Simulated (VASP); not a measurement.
# LiCaH3 (R-3c) in VASP: single point with r2SCAN+D4

Aim: the single point of LiCaH3 with r2SCAN+D4.

Everything below comes from runs of VASP 6.6.1. Logs are shortened: lines on timing, memory, paths and dates and some standing lists are left out, and cuts for length are marked.

**1. The cell of the first run**

The structure is trigonal, space group R-3c (No. 167). The conventional cell has a = 5.211 Å, b = 5.211 Å, c = 12.427 Å, α = 90.00°, β = 90.00°, γ = 120.00°. Li (site symmetry -3) has 6 H at 1.85 Å within 2.4 Å. Ca (site symmetry 32) has 12 H at 2.34 to 2.87 Å and 8 Li at 3.11 to 3.18 Å within 3.2 Å. Within 2.4 Å of H (site symmetry 2) lie 2 Li at 1.85 Å and 1 Ca at 2.34 Å.

**2. Single point, r2SCAN+D4**

POSCAR reads:

```
LiCaH3
1.0
    2.6055658800      1.5043241700      4.1424358700
   -2.6055658800      1.5043241700      4.1424358700
    0.0000000000     -3.0086483300      4.1424358700
Li Ca H
2 2 6
Direct
    0.0000000000      0.0000000000      0.0000000000
    0.5000000000      0.5000000000      0.5000000000
    0.2500000000      0.2500000000      0.2500000000
    0.7500000000      0.7500000000      0.7500000000
    0.6984310000      0.8015690000      0.2500000000
    0.2500000000      0.6984310000      0.8015690000
    0.8015690000      0.2500000000      0.6984310000
    0.7500000000      0.3015690000      0.1984310000
    0.1984310000      0.7500000000      0.3015690000
    0.3015690000      0.1984310000      0.7500000000
```

INCAR.step1 reads:

```
PREC     = Accurate       # precision mode
ENCUT    = 520            # plane-wave cutoff, eV
ISMEAR   = 0              # smearing method
SIGMA    = 0.01           # smearing width, eV
LREAL    = F              # projectors in reciprocal space
LASPH    = T              # aspherical terms in the spheres
NELM     = 60             # most SCF steps
NBANDS   = 27             # bands
GGA      = PE             # functional
ALGO     = Normal         # electronic algorithm
EDIFF    = 1E-4           # SCF threshold, eV
LWAVE    = T              # write WAVECAR
LCHARG   = F              # write CHGCAR
```

INCAR.step2 reads:

```
PREC     = Accurate       # precision mode
ENCUT    = 520            # plane-wave cutoff, eV
EDIFF    = 1E-6           # SCF threshold, eV
ISMEAR   = 0              # smearing method
SIGMA    = 0.01           # smearing width, eV
LREAL    = F              # projectors in reciprocal space
LASPH    = T              # aspherical terms in the spheres
NELM     = 60             # most SCF steps
ALGO     = Normal         # electronic algorithm
ISIF     = 2              # what is computed and relaxed
LWAVE    = F              # write WAVECAR
LCHARG   = T              # write CHGCAR
METAGGA  = R2SCAN         # meta-GGA
LMIXTAU  = T            
IVDW     = 13             # dispersion correction
VDW_S6   = 1.0          
VDW_S8   = 0.6018749    
VDW_A1   = 0.51559235   
VDW_A2   = 5.77342911   
LELF     = T              # ELF
LVHAR    = T            
NBANDS   = 27             # bands
ISTART   = 1
```

KPOINTS reads:

```
regular mesh
0
Gamma
  5 5 5
```

Potentials or basis: VASP PAW PBE potentials, release 64 (Li_sv, Ca_sv, H).

Started as:

```bash
cat potpaw_PBE.64/Li_sv/POTCAR potpaw_PBE.64/Ca_sv/POTCAR potpaw_PBE.64/H/POTCAR > POTCAR
cp INCAR.step1 INCAR
mpirun -np 1 vasp_std > vasp.out
cp INCAR.step2 INCAR
mpirun -np 1 vasp_std > vasp.out
```

OUTCAR:

```text
PREC = Accurate
   ENCUT = 520
   EDIFF = 1E-6
   ISMEAR = 0
   LREAL = F
   LASPH = T
   NELM = 60
   ISIF = 2
   METAGGA = R2SCAN
   IVDW = 13
   ISTART = 1

 ion  position               nearest neighbor table
   1  0.000  0.000  0.000-
   2  0.500  0.500  0.500-
   3  0.250  0.250  0.250-
   4  0.750  0.750  0.750-
   5  0.698  0.802  0.250-
   6  0.250  0.698  0.802-
   7  0.802  0.250  0.698-
   8  0.750  0.302  0.198-
   9  0.198  0.750  0.302-
  10  0.302  0.198  0.750-

  LATTYP: Found a trigonal (rhomboedric) cell.
 ALAT       =     5.1197401995
 COS(alpha) =     0.4819898518

  Lattice vectors:

 A1 = (   2.6055658800,   1.5043241700,   4.1424358700)
 A2 = (  -2.6055658800,   1.5043241700,   4.1424358700)
 A3 = (   0.0000000000,  -3.0086483300,   4.1424358700)

Analysis of symmetry for initial positions (statically):
=====================================================================
 Subroutine PRICEL returns:
 Original cell was already a primitive cell.

 Routine SETGRP: Setting up the symmetry group for a
 trigonal (rhombohedral) supercell.

 Subroutine GETGRP returns: Found 12 space group operations
 (whereof  6 operations were pure point group operations)
 out of a pool of 12 trial point group operations.

The static configuration has the point symmetry S_6 .
 The point group associated with its full space group is D_3d.

Analysis of symmetry for dynamics (positions and initial velocities):
=====================================================================
 Subroutine PRICEL returns:
 Original cell was already a primitive cell.

 Routine SETGRP: Setting up the symmetry group for a
 trigonal (rhombohedral) supercell.

 Subroutine GETGRP returns: Found 12 space group operations
 (whereof  6 operations were pure point group operations)
 out of a pool of 12 trial point group operations.

The dynamic configuration has the point symmetry S_6 .
 The point group associated with its full space group is D_3d.

 Subroutine INISYM returns: Found 12 space group operations
 (whereof  6 operations are pure point group operations),
 and found     1 'primitive' translations

----------------------------------------------------------------------------------------

                                     Primitive cell

  volume of cell :      97.4205

  direct lattice vectors                    reciprocal lattice vectors
     2.605565880  1.504324170  4.142435870     0.191896894  0.110791723  0.080467953
    -2.605565880  1.504324170  4.142435870    -0.191896894  0.110791723  0.080467953
     0.000000000 -3.008648330  4.142435870     0.000000000 -0.221583446  0.080467953

  length of vectors
     5.119740199  5.119740199  5.119740200     0.235742052  0.235742052  0.235742052

  position of ions in fractional coordinates (direct lattice)
     0.000000000  0.000000000  0.000000000
     0.500000000  0.500000000  0.500000000
     0.250000000  0.250000000  0.250000000
     0.750000000  0.750000000  0.750000000
     0.698431000  0.801569000  0.250000000
     0.250000000  0.698431000  0.801569000
     0.801569000  0.250000000  0.698431000
     0.750000000  0.301569000  0.198431000
     0.198431000  0.750000000  0.301569000
     0.301569000  0.198431000  0.750000000

  ion indices of the primitive-cell ions
   primitive index   ion index
                 1           1
                 2           2
                 3           3
                 4           4
                 5           5
                 6           6
                 7           7
                 8           8
                 9           9
                10          10

----------------------------------------------------------------------------------------

 KPOINTS: regular mesh

Automatic generation of k-mesh.
 Grid dimensions read from file:
 generate k-points for:    5    5    5

 Generating k-lattice:

  Cartesian coordinates                     Fractional coordinates (reciprocal lattice)
     0.038379379  0.022158345  0.016093591     0.200000000 -0.000000000  0.000000000
    -0.038379379  0.022158345  0.016093591    -0.000000000  0.200000000  0.000000000
     0.000000000 -0.044316689  0.016093591    -0.000000000 -0.000000000  0.200000000

  Length of vectors
     0.047148410  0.047148410  0.047148410

  Shift w.r.t. Gamma in fractional coordinates (k-lattice)
     0.000000000  0.000000000  0.000000000

 Subroutine IBZKPT returns following result:
 ===========================================

 Found     19 irreducible k-points:

 Following reciprocal coordinates:
            Coordinates               Weight
  0.000000  0.000000  0.000000      1.000000
  0.200000  0.000000  0.000000      6.000000
  0.400000  0.000000  0.000000      6.000000
  0.200000  0.200000  0.000000      6.000000
  0.400000  0.200000  0.000000     12.000000
 -0.400000  0.200000 -0.000000     12.000000
[... 11 lines left out ...]
  0.400000  0.400000  0.400000      2.000000
 -0.400000  0.400000  0.400000      6.000000
   k-points           NKPTS =     19   k-points in BZ     NKDIM =     19   number of bands    NBANDS=     27
   number of dos      NEDOS =    301   number of ions     NIONS =     10
   total plane-waves  NPLWV =  64000
   dimension x,y,z NGX =    40 NGY =   40 NGZ =   40
   dimension x,y,z NGXF=    80 NGYF=   80 NGZF=   80
   ions per type =               2   2   6
   NGX,Y,Z   is equivalent  to a cutoff of  12.99, 12.99, 12.99 a.u.
   NGXF,Y,Z  is equivalent  to a cutoff of  25.98, 25.98, 25.98 a.u.
 SYSTEM =  unknown system
   PREC   = accura    normal or accurate (medium, high low for compatibility)
   ISTART =      1    job   : 0-new  1-cont  2-samecut
   ICHARG =      0    charge: 1-file 2-atom 10-const
   ISPIN  =      1    spin polarized calculation?
   LNONCOLLINEAR =      F non collinear calculations
   LSORBIT =      F    spin-orbit coupling
   LASPH  =      T    aspherical Exc in radial PAW
   ENCUT  =  520.0 eV  38.22 Ry    6.18 a.u.   9.52  9.52  9.52*2*pi/ulx,y,z
   NELM   =     60;   NELMIN=  2; NELMDL=  0     # of ELM steps
   EDIFF  = 0.1E-05   stopping-criterion for ELM
   LREAL  =      F    real-space projection
   EDIFFG = 0.1E-04   stopping-criterion for IOM
   NSW    =      0    number of steps for IOM
   IBRION =     -1    ionic relax: 0-MD 1-quasi-New 2-CG
   NFREE  =      0    steps in history (QN), initial steepest desc. (CG)
   ISIF   =      2    stress and relaxation
   ISYM   =      2    0-nonsym 1-usesym 2-fastsym
   POTIM  = 0.5000    time-step for ionic-motion
   TEBEG  =    0.0;   TEEND  =   0.0 temperature during run
   PSTRESS=    0.0 pullay stress
   NELECT =      32.0000    total number of electrons
   NUPDOWN=      -1.0000    fix difference up-down
   EMIN   =  10.00;   EMAX   =-10.00  energy-range for DOS
   EFERMI =   0.00;   METHOD = LEGACY
   ISMEAR =     0;   SIGMA  =   0.01  broadening in eV -4-tet -1-fermi 0-gaus
   EFERMI_NEDOS =   21; number of points for ismear=-14 and -15
   IALGO  =     38    algorithm
   IMIX   =      4    mixing-type and parameters
     AMIX     =   0.40;   BMIX     =  1.00
     AMIX_MAG =   1.60;   BMIX_MAG =  1.00
  volume/ion in A,a.u.               =       9.74        65.74
  Fermi-wavevector in a.u.,A,eV,Ry     =   1.129557  2.134552 17.359646  1.275898
  Thomas-Fermi vector in A             =   2.266250
   LORBIT       =      0    0 simple, 1 ext, 2 COOP (PROOUT), +10 PAW based schemes
   METAGGA = R2SCAN    functional components
   LHFCALC =     F    Hartree Fock is set to
   AEXX    =    0.0000 exact exchange contribution
   IVDW    =    13    specifies the selected vdW correction
   LEPSILON=     F    determine dielectric tensor
   LRPA    =     F    only Hartree local field effects (RPA)
 non-spin polarized calculation
 Gauss-broadening in eV      SIGMA  =   0.01
  energy-cutoff  :      520.00
  volume of cell :       97.42
 maximum number of plane-waves:      2655
 NGX is ok and might be reduce to    40
   NGX = 19   NGY = 19   NGZ = 19

 number of electron      32.0000005 magnetization

 Free energy of the ion-electron system (eV)
  ---------------------------------------------------
  ext. energy  EPLUGINS =         0.00000000
  ---------------------------------------------------
  free energy    TOTEN  =       -45.29597718 eV

  energy without entropy =      -45.29597718  energy(sigma->0) =      -45.29597718

 E-fermi :   1.3514     XC(G=0):  -9.5553

 val. band max:        1.2894385169   @ k =   0.4000   0.4000   0.0000
 cond. band min:       4.2902823052   @ k =   0.4000   0.4000   0.0000
 fundamental gap:      3.0008437883
 Fermi energy:         1.3513597247

 k-point     1 :       0.0000    0.0000    0.0000
  band No.  band energies     occupation
      1     -44.0796      2.00000
      2     -44.0752      2.00000
      3     -40.2452      2.00000
      4     -40.2111      2.00000
      5     -20.4334      2.00000
      6     -20.4262      2.00000
[... 19 lines left out ...]
     26       8.3591      0.00000
     27       8.5810      0.00000

 k-point     2 :       0.2000    0.0000    0.0000
  band No.  band energies     occupation
      1     -44.0791      2.00000
      2     -44.0755      2.00000
      3     -40.2419      2.00000
      4     -40.2143      2.00000
      5     -20.4250      2.00000
      6     -20.4188      2.00000
[... 19 lines left out ...]
     26       8.8275      0.00000
     27       8.8719      0.00000

 k-point     3 :       0.4000    0.0000    0.0000
  band No.  band energies     occupation
      1     -44.0779      2.00000
      2     -44.0766      2.00000
      3     -40.2333      2.00000
      4     -40.2227      2.00000
      5     -20.4022      2.00000
      6     -20.3941      2.00000
[... 444 lines left out ...]
      1     -44.0779      2.00000
      2     -44.0765      2.00000
      3     -40.2333      2.00000
      4     -40.2227      2.00000
      5     -20.4095      2.00000
      6     -20.3883      2.00000
[... 19 lines left out ...]
     26       8.5414      0.00000
     27       9.8390      0.00000

 k-point    19 :      -0.4000    0.4000    0.4000
  band No.  band energies     occupation
      1     -44.0773      2.00000
      2     -44.0771      2.00000
      3     -40.2290      2.00000
      4     -40.2268      2.00000
      5     -20.4508      2.00000
      6     -20.4161      2.00000
[... 19 lines left out ...]
     26       8.3899      0.00000
     27       9.4396      0.00000

------------------------ aborting loop because EDIFF is reached ----------------------------------------

  DFT-D4 for vdW energy calculation

  Edisp (eV):   -0.37478

  FORCE on cell =-STRESS in cart. coord.  units (eV):
  Direction    XX          YY          ZZ          XY          YZ          ZX
  --------------------------------------------------------------------------------------
  -------------------------------------------------------------------------------------
  Total      -0.72474    -0.72474    -0.48763     0.00000    -0.00000     0.00000
  in kB     -11.91900   -11.91900    -8.01959     0.00000    -0.00000     0.00000
  external pressure =      -10.62 kB  Pullay stress =        0.00 kB

 VOLUME and BASIS-vectors are now :
 -----------------------------------------------------------------------------
  energy-cutoff  :      520.00
  volume of cell :       97.42
      direct lattice vectors                 reciprocal lattice vectors
     2.605565880  1.504324170  4.142435870     0.191896894  0.110791723  0.080467953
    -2.605565880  1.504324170  4.142435870    -0.191896894  0.110791723  0.080467953
     0.000000000 -3.008648330  4.142435870     0.000000000 -0.221583446  0.080467953

 POSITION                                       TOTAL-FORCE (eV/Angst)
 -----------------------------------------------------------------------------------
      0.00000      0.00000      0.00000        -0.000000     -0.000000     -0.000000
      0.00000      0.00000      6.21365        -0.000000     -0.000000     -0.000000
      0.00000      0.00000      3.10683         0.000000     -0.000000     -0.000000
      0.00000      0.00000      9.32048        -0.000000     -0.000000     -0.000000
     -0.26873      1.50432      7.24926        -0.017207     -0.000000      0.000000
     -1.16842     -0.98489      7.24926         0.008603     -0.014902     -0.000000
      1.43715     -0.51943      7.24926         0.008603      0.014902     -0.000000
      1.16842      0.98489      5.17804        -0.008603      0.014902     -0.000000
     -1.43715      0.51943      5.17804        -0.008603     -0.014902     -0.000000
      0.26873     -1.50432      5.17804         0.017207     -0.000000      0.000000
 -----------------------------------------------------------------------------------
    total drift:                               -0.000000      0.000000      0.000000

  FREE ENERGIE OF THE ION-ELECTRON SYSTEM (eV)
  ---------------------------------------------------
  free  energy   TOTEN  =       -45.6707559814 eV

  energy  without entropy=      -45.6707559814  energy(sigma->0) =      -45.67075598
```

Run time: 6.7 min. Hardware: 1 thread of Intel Xeon 8259CL, shared host; peak memory 0.28 GiB.

What came out:

```yaml
Free_energy: -45.6708 eV
Largest_force: 0.017 eV/Å
Band_gap_on_the_k_mesh: 3.00 eV
Dispersion_energy_per_atom: -0.037 eV
```

Forces in eV/Å, atoms in the order of the input:
```
Li   0.000  0.000  0.000
Li   0.000  0.000  0.000
Ca   0.000  0.000  0.000
Ca   0.000  0.000  0.000
H   -0.017  0.000  0.000
H    0.009 -0.015  0.000
H    0.009  0.015  0.000
H   -0.009  0.015  0.000
H   -0.009 -0.015  0.000
H    0.017  0.000  0.000
```

Caveat: the cutoff is under 1.25 times the usual one of these potentials, so pressure, stress and relaxed cells hold a basis-set (Pulay) error; the PAW data sets were made with another functional, which shifts forces and pressure a little. A k mesh can miss the band edges.
